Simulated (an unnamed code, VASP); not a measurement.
# CoP3: VASP beside the unnamed code, part 2 of 2

Aim: how closely do two programs agree when they are given the same cell, functional and k mesh? The two relaxations start from unlike cells of this crystal (the structure described is the unnamed code's start), so only their ends are compared.

VASP 6.6.1 and the unnamed code.

So far: The starting structure; VASP: relaxation of cell and atoms, PBE with D3(BJ).

## Step 3: unnamed code: relaxation of cell and atoms, PBE with D3(BJ)

Level of this step: the unnamed code beside VASP: Kohn-Sham DFT, plane waves, PBE with D3(BJ) (unnamed code).

The unnamed code runs on its default PAW (the set named soft_2) files.

Its own start cell and the same functional, mesh and smearing now go to the unnamed code, which takes its cutoff from its data sets.

File input.yaml:

```yaml
crystal:
  lattice:
    - [-3.8556, 3.8556, 3.8556]
    - [3.8556, -3.8556, 3.8556]
    - [3.8556, 3.8556, -3.8556]
  atoms:
    - { symbol: Co, position: [0.5, 0.5, 0.5] }
    - { symbol: Co, position: [0.0, 0.0, 0.5] }
    - { symbol: Co, position: [0.5, 0.0, 0.0] }
    - { symbol: Co, position: [0.0, 0.5, 0.0] }
    - { symbol: P, position: [0.49408, 0.14513, 0.34895] }
    - { symbol: P, position: [0.79618, 0.14513, 0.65105] }
    - { symbol: P, position: [0.50592, 0.85487, 0.65105] }
    - { symbol: P, position: [0.20382, 0.85487, 0.34895] }
    - { symbol: P, position: [0.34895, 0.49408, 0.14513] }
    - { symbol: P, position: [0.65105, 0.79618, 0.14513] }
    - { symbol: P, position: [0.65105, 0.50592, 0.85487] }
    - { symbol: P, position: [0.34895, 0.20382, 0.85487] }
    - { symbol: P, position: [0.14513, 0.34895, 0.49408] }
    - { symbol: P, position: [0.14513, 0.65105, 0.79618] }
    - { symbol: P, position: [0.85487, 0.65105, 0.50592] }
    - { symbol: P, position: [0.85487, 0.34895, 0.20382] }
kpoints:
  mp_grid: { grid: [6, 6, 6] }
hamiltonian:
  xc: pbe
  dispersion: d3bj
scf:
  occupations: { method: gaussian, width: 0.1 }
output:
  forces: true
  stress: true
  eigenvalues: true
relax:
  adjacent_minimum: "off"
  f_tol: 0.005
  max_steps: 60
  cell: { stress_tol: 0.03 }
```

The run is started by

```bash
> dft run input.yaml --threads 4 --pin off --max-ram 16384MiB --backend cpu --events-out ev --progress --plain --runs-dir out
```

Numbers of over 12 decimals in the logs are rounded to 6 here.

The program printed:

```text
Engine: dft, aarch64-unknown-linux-gnu
Pseudopotentials: kind: paw
Pseudopotential: Co, paw, valence charge 17, recommended cutoff 420 eV (normal), Co.paw
Pseudopotential: P, paw, valence charge 5, recommended cutoff 420 eV (normal), P.paw
Functional definition: PBE
  parameter kappa = 0.804
  parameter beta = 0.066725
  exchange = pbe_x(kappa = kappa, mu = beta*pi^2/3)
  correlation = pbe_c(beta = beta)
Crystal: 16 atoms, lattice volume = 229.264 Å³
Basis set: ecut = 420 eV, 4537 PW (Γ), exchange–correlation on 90×90×90 points (8 copies of the dense FFT grid, shifted against one another)
Bands: 80, of which v1, the nominal top of the filled ones, is band 64 counted from 1 (63 counted from 0)
Symmetry: 24 space group operations
Space group: Im-3 (ITA 204), of the structure as read, at distance tolerance 6.1e-5 Å
k-points: 18 of 216
Non-local potential: Co, projectors of the file, l = 0: 3, l = 1: 2, l = 2: 3, l = 3: 1
Non-local potential: P, projectors of the file, l = 0: 2, l = 1: 2, l = 2: 2
PAW form: soft (Blöchl's): semilocal exchange-correlation on the pseudo side does not see the compensation charge
PAW one-centre angular grid: Co, 590 points (default); XC on 64 Gauss nodes
PAW one-centre angular grid: P, 110 points (default); XC on 64 Gauss nodes
Initial density: superposition of atomic densities (neutral atoms: chi_scale 0, normalization atom), corrected by the library's trained network
Initial wavefunctions: pseudopotential atomic-orbital guess
Functional: x = pbe(κ = 0.804, μ = 0.219515), c = pbe(β = 0.066725)
SCF iter   1: F=—  HF=-29588.383672 eV  |F-HF|=—  |Δ(HF+E_count)|=         —  Δρ=3.36e-3  dr2=1.98e-2  ethr=1.77e-3  ⟨swp⟩=9.1  Hψ=6813  notcnv=0  defer=3
preconditioner: auto → Resta (q_TF=auto, 2.476 Å⁻¹)  ε∞=10.5  [insulator: Δε(μ)=0.299 eV  Ē_g=7.798 eV  σ=0.100 eV  W_gap=0.93  n_scr=54 (ndim 8)  ℏωp=24.0 eV  f_vac=0.027  D(μ)=0.33/eV (n_scr^D=0)  ε∞_Penn≈10.5]
SCF iter   2: F=—  HF=-29588.380719 eV  |F-HF|=—  |Δ(HF+E_count)|=   2.95e-3  Δρ=2.36e-3  dr2=7.22e-3  ethr=1.55e-5  ⟨swp⟩=2.0  Hψ=2505  notcnv=0  defer=6
SCF iter   3: F=—  HF=-29588.381165 eV  |F-HF|=—  |Δ(HF+E_count)|=   4.47e-4  Δρ=2.71e-3  dr2=1.48e-2  ethr=5.64e-6  ⟨swp⟩=2.0  Hψ=1871  notcnv=0  defer=6
SCF iter   4: F=—  HF=-29588.380769 eV  |F-HF|=—  |Δ(HF+E_count)|=   3.96e-4  Δρ=2.11e-3  dr2=7.42e-3  ethr=5.64e-6  ⟨swp⟩=2.0  Hψ=1900  notcnv=0  defer=6
SCF iter   5: F=—  HF=-29588.380439 eV  |F-HF|=—  |Δ(HF+E_count)|=   3.31e-4  Δρ=1.04e-3  dr2=1.79e-3  ethr=5.64e-6  ⟨swp⟩=1.0  Hψ=1291  notcnv=0  defer=6
SCF iter   6: F=—  HF=-29588.380362 eV  |F-HF|=—  |Δ(HF+E_count)|=   7.69e-5  Δρ=9.90e-5  dr2=1.83e-5  ethr=1.40e-6  ⟨swp⟩=2.1  Hψ=1570  notcnv=0  defer=6
SCF iter   7: F=—  HF=-29588.380172 eV  |F-HF|=—  |Δ(HF+E_count)|=   1.90e-4  Δρ=4.56e-5  dr2=3.38e-6  ethr=1.43e-8  ⟨swp⟩=2.1  Hψ=2010  notcnv=0  defer=6
SCF iter   8: F=—  HF=-29588.380172 eV  |F-HF|=—  |Δ(HF+E_count)|=   4.78e-7  Δρ=5.99e-6  dr2=1.25e-7  ethr=2.64e-9  ⟨swp⟩=2.0  Hψ=1918  notcnv=0  defer=6
SCF iter   9: F=-29588.380172 eV  HF=-29588.380172 eV  |F-HF|=1.53e-8  |Δ(HF+E_count)|=   5.50e-8  Δρ=3.90e-6  dr2=3.83e-8  ethr=7.81e-11  ⟨swp⟩=10.8  Hψ=6749  notcnv=0
SCF 1 converged in 9 iterations: F = -29588.380172 eV  dr2 = 3.83e-8
  greatest PAW one-centre occupation: 1.000 electrons in one spin orbital (limit 2), on the Co atom at site 3 (counted from 0), in its partial waves of l = 0
relax step   1: F+E_penalty+E_count = -29588.38017218 eV  Δ(F+E_penalty+E_count) = +0.000e0 eV  max|allowed force component| = 1.924e-1 eV/Å  Δτ_max = 0.0000 Å  P = -4.071 GPa  Ω = 229.264 Å³  (9 SCF iters, dr2 threshold 1.00e-7 eV, accepted)
Crystal: 16 atoms, lattice volume = 225.204 Å³
Basis set: ecut = 420 eV, 4417 PW (Γ), exchange–correlation on 90×90×90 points (8 copies of the dense FFT grid, shifted against one another)
Initial density: handed on by an earlier stage of this run
Initial wavefunctions: those handed on with the density
iter 1 solved again at ethr=1.14e-5 eV; its pass at ethr=3.10e-3 eV (dr2=1.46e-2 eV) is discarded
[...]
preconditioner: auto → Resta (q_TF=auto, 2.483 Å⁻¹)  ε∞=10.4  [insulator: Δε(μ)=0.333 eV  Ē_g=7.918 eV  σ=0.100 eV  W_gap=0.93  n_scr=54 (ndim 8)  ℏωp=24.2 eV  f_vac=0.024  D(μ)=0.31/eV (n_scr^D=0)  ε∞_Penn≈10.4]
SCF iter   2: F=—  HF=-29588.471316 eV  |F-HF|=—  |Δ(HF+E_count)|=   8.97e-4  Δρ=3.01e-3  dr2=1.14e-2  ethr=1.10e-5  ⟨swp⟩=2.0  Hψ=1779  notcnv=0
SCF iter   3: F=—  HF=-29588.470864 eV  |F-HF|=—  |Δ(HF+E_count)|=   4.52e-4  Δρ=2.30e-3  dr2=1.28e-2  ethr=8.94e-6  ⟨swp⟩=2.0  Hψ=1940  notcnv=0
SCF iter   4: F=—  HF=-29588.469708 eV  |F-HF|=—  |Δ(HF+E_count)|=   1.16e-3  Δρ=4.75e-4  dr2=7.73e-4  ethr=8.94e-6  ⟨swp⟩=1.3  Hψ=1461  notcnv=0
[...]
SCF iter   2: F=—  HF=-29588.483796 eV  |F-HF|=—  |Δ(HF+E_count)|=   1.61e-4  Δρ=1.25e-4  dr2=1.91e-5  ethr=1.46e-9  ⟨swp⟩=3.8  Hψ=3464  notcnv=0
SCF iter   3: F=—  HF=-29588.483797 eV  |F-HF|=—  |Δ(HF+E_count)|=   1.02e-6  Δρ=9.78e-5  dr2=1.73e-5  ethr=1.46e-9  ⟨swp⟩=2.2  Hψ=2603  notcnv=0
SCF iter   4: F=—  HF=-29588.483794 eV  |F-HF|=—  |Δ(HF+E_count)|=   2.25e-6  Δρ=7.82e-6  dr2=6.58e-8  ethr=1.46e-9  ⟨swp⟩=2.0  Hψ=2525  notcnv=0
SCF iter   5: F=—  HF=-29588.483794 eV  |F-HF|=—  |Δ(HF+E_count)|=   3.18e-8  Δρ=3.95e-6  dr2=2.89e-8  ethr=5.14e-11  ⟨swp⟩=2.0  Hψ=2581  notcnv=0
SCF iter   6: F=—  HF=-29588.483794 eV  |F-HF|=—  |Δ(HF+E_count)|=   5.76e-9  Δρ=1.64e-6  dr2=5.98e-9  ethr=2.26e-11  ⟨swp⟩=2.1  Hψ=1902  notcnv=0
SCF iter   7: F=—  HF=-29588.483794 eV  |F-HF|=—  |Δ(HF+E_count)|=  5.09e-10  Δρ=5.28e-7  dr2=5.94e-10  ethr=4.67e-12  ⟨swp⟩=2.0  Hψ=1805  notcnv=0
SCF iter   8: F=-29588.483794 eV  HF=-29588.483794 eV  |F-HF|=3.64e-11  |Δ(HF+E_count)|=  2.69e-10  Δρ=7.12e-8  dr2=2.79e-11  ethr=1.00e-12  ⟨swp⟩=5.3  Hψ=6604  notcnv=0
SCF 5 converged in 8 iterations: F = -29588.483794 eV  dr2 = 2.79e-11
relax step   5: F+E_penalty+E_count = -29588.48379438 eV  Δ(F+E_penalty+E_count) = +1.940e-3 eV  max|allowed force component| = 4.593e-3 eV/Å  Δτ_max = 0.0000 Å  P = +0.012 GPa  Ω = 222.933 Å³  stress off target by 1.18e-2 GPa  SCF on the basis re-selected at this cell (its energy is not comparable with the rows above)  (8 SCF iters)
basis re-selected at this cell: Δ(F+E_penalty+E_count) = +1.940e-3 eV, ΔP = -0.016 GPa vs the last step (what re-selecting the basis moved, of the pressure what is left beyond the Pulay correction that the steps carried, after the strain that the cell walked since its last selection, with what the two solves' SCF thresholds leave and, on support functions, any second-order correction that the steps lacked; it is no m [...]
SCF converged after 8 iterations
Free energy (F): -29588.483794 eV
Harris-Foulkes:  -29588.483794 eV  (|F-HF|=3.64e-11)
Internal energy: -29588.482270 eV  (E = F + TS)
E sigma→0 (E₀):  -29588.483032 eV
Entropy (-TS):   -0.001524 eV (-0.095 meV/atom)
Fermi energy:    12.286082 eV
--- Per-component energies (eV) ---
  E_band       = -1156.743213
  E_kinetic    = 2709.116596
  E_local      = -17911.413141  (includes V_loc(G=0)·N_el)
  E_nonlocal   = 2195.830514
  E_hartree    = 7730.773788
  E_xc         = -1396.513536
  E_vxc        = -1581.047326  (∫ρ·V_xc dr)
  E_paw        = -12883.226637  (= ΣΔE_a)
  E_vpaw       = -2030.777691  (= ΣTr[D̂ρ^β])
  E_aug_tail   = 0.000367  (compensation charges beyond the density's cutoff)
  E_ewald      = -10025.748216
  E_disp       = -7.302004  (pairwise vdW)
  E_smearing   = -0.001524  (= −TS)
  E_closure    = -0.000000  (closes the sum)
  Σ components = -29588.483794   (vs F -29588.483794, Δ=0.00e0)
--- Forces (eV/Å), atoms counted from 1 ---
  atom   1  Co    -0.00000000     0.00000000     0.00000000
  atom   2  Co     0.00000000     0.00000000    -0.00000000
  atom   3  Co    -0.00000000     0.00000000     0.00000000
  atom   4  Co    -0.00000000     0.00000000    -0.00000000
  atom   5  P      0.00000000    -0.00459343     0.00443731
  atom   6  P     -0.00000000     0.00459343     0.00443731
  atom   7  P     -0.00000000     0.00459343    -0.00443731
  atom   8  P      0.00000000    -0.00459343    -0.00443731
  atom   9  P      0.00443731     0.00000000    -0.00459343
  atom  10  P      0.00443731     0.00000000     0.00459343
  atom  11  P     -0.00443731     0.00000000     0.00459343
  atom  12  P     -0.00443731    -0.00000000    -0.00459343
  atom  13  P     -0.00459343     0.00443731     0.00000000
  atom  14  P      0.00459343     0.00443731     0.00000000
  atom  15  P      0.00459343    -0.00443731     0.00000000
  atom  16  P     -0.00459343    -0.00443731     0.00000000
  max |Σ_I F_I| component: 1.73e-17 eV/Å
--- Stress (GPa, compression-positive) ---
        0.011832      -0.000000       0.000000
       -0.000000       0.011832      -0.000000
       -0.000000      -0.000000       0.011832
  P = ⅓ Tr σ = 0.0118 GPa (0.118 kbar)
--- Band table (eV; the first three rows and the last of 18) ---
  k-point 0: bands = [... 60 lower, 10.7432, 10.7432, 10.9238, 12.5040, 12.5040, 12.6474, 13.1810, 13.1810, ... 12 higher]
  k-point 1: bands = [... 60 lower, 10.4909, 10.5313, 10.8590, 12.0261, 12.4315, 12.6159, 13.3431, 13.4438, ... 12 higher]
  k-point 2: bands = [... 60 lower, 10.6310, 10.6788, 10.6966, 11.2942, 12.4591, 12.9027, 13.3680, 13.5301, ... 12 higher]
  k-point 17: bands = [... 60 lower, 10.1455, 10.1659, 10.1659, 10.1659, 12.4170, 12.4170, 12.4170, 13.2556, ... 12 higher]
--- Relaxed structure (4 steps of the walk, 4 accepted, 1 SCFs on fresh bases) ---
  F+E_penalty+E_count = -29588.48379438 eV   max|allowed force component| = 4.593e-3 eV/Å   (the final SCF, on the basis selected at the relaxed cell)
  cell:  # Å, volume = 222.9331 Å³
    - [-3.819779, 3.819779, 3.819779]
    - [3.819779, -3.819779, 3.819779]
    - [3.819779, 3.819779, -3.819779]
  atoms:
    - { symbol: Co, position: [0.500000, 0.500000, 0.500000] }
    - { symbol: Co, position: [0.0, 0.0, 0.500000] }
    - { symbol: Co, position: [0.500000, 0.0, 0.0] }
    - { symbol: Co, position: [0.0, 0.500000, 0.0] }
    - { symbol: P, position: [0.494067, 0.146371, 0.347695] }
    - { symbol: P, position: [0.798676, 0.146371, 0.652305] }
    - { symbol: P, position: [0.505933, 0.853629, 0.652305] }
    - { symbol: P, position: [0.201324, 0.853629, 0.347695] }
    - { symbol: P, position: [0.347695, 0.494067, 0.146371] }
    - { symbol: P, position: [0.652305, 0.798676, 0.146371] }
    - { symbol: P, position: [0.652305, 0.505933, 0.853629] }
    - { symbol: P, position: [0.347695, 0.201324, 0.853629] }
    - { symbol: P, position: [0.146371, 0.347695, 0.494067] }
    - { symbol: P, position: [0.146371, 0.652305, 0.798676] }
    - { symbol: P, position: [0.853629, 0.652305, 0.505933] }
    - { symbol: P, position: [0.853629, 0.347695, 0.201324] }
```

It took 34 s on 4 threads of Arm Neoverse V2, shared host; peak memory 0.89 GiB.

The column dr2 measures how far the density is from self-consistency, as an energy; F and HF (Harris–Foulkes) agree once it is small.

## Step 4: Differences

Known differences besides the potentials themselves: the data sets hold 128 valence electrons in the unnamed code (on its default PAW (the set named soft_2) files) and 96 in VASP; the cutoff is 420 eV in the unnamed code and 600 eV in VASP; the unnamed code adds a Pulay correction to the stress that steers its cell, VASP none. Total energies have different zeros and are not compared.

Both answers:

| quantity | unnamed code | VASP | difference |
| --- | --- | --- | --- |
| volume (Å³) | 222.93 | 222.44 | +0.22 % |
| edge a after relaxation, in the typed setting (Å) | 6.616 | 6.611 | +0.07 % |

## Step 5: Outcome

| Quantity | Value |
| --- | --- |
| difference in volume (relaxation of cell and atoms, PBE with D3(BJ)) | 0.22 % |

The difference in volume is 0.22 % (relaxation of cell and atoms, PBE with D3(BJ)), within the 1.2 % picked in this series as the mark of a large difference, as far as the stopping tolerances let one tell. The data sets hold unlike numbers of valence electrons (128 in the unnamed code and 96 in VASP), so part of the differences may come from the potentials. 1 further pair of this series is not shown here. How closely two codes agree says nothing of how well the functional describes the real material.

[Lines on the potential files, build, host, timing and source positions are cut from VASP's logs without a mark.]

[Logs are printed without paths, hosts, clocks, repeated set-up lines and the standing remarks that a program may print on its own settings, such as how far it seeks lower states.]

[Hosts, paths, dates, database ids (printed as entryN), source tags and the programs' standing remarks are cut or masked in the printed files.]

[VASP runs that did not converge can be left out without a line of their own.]
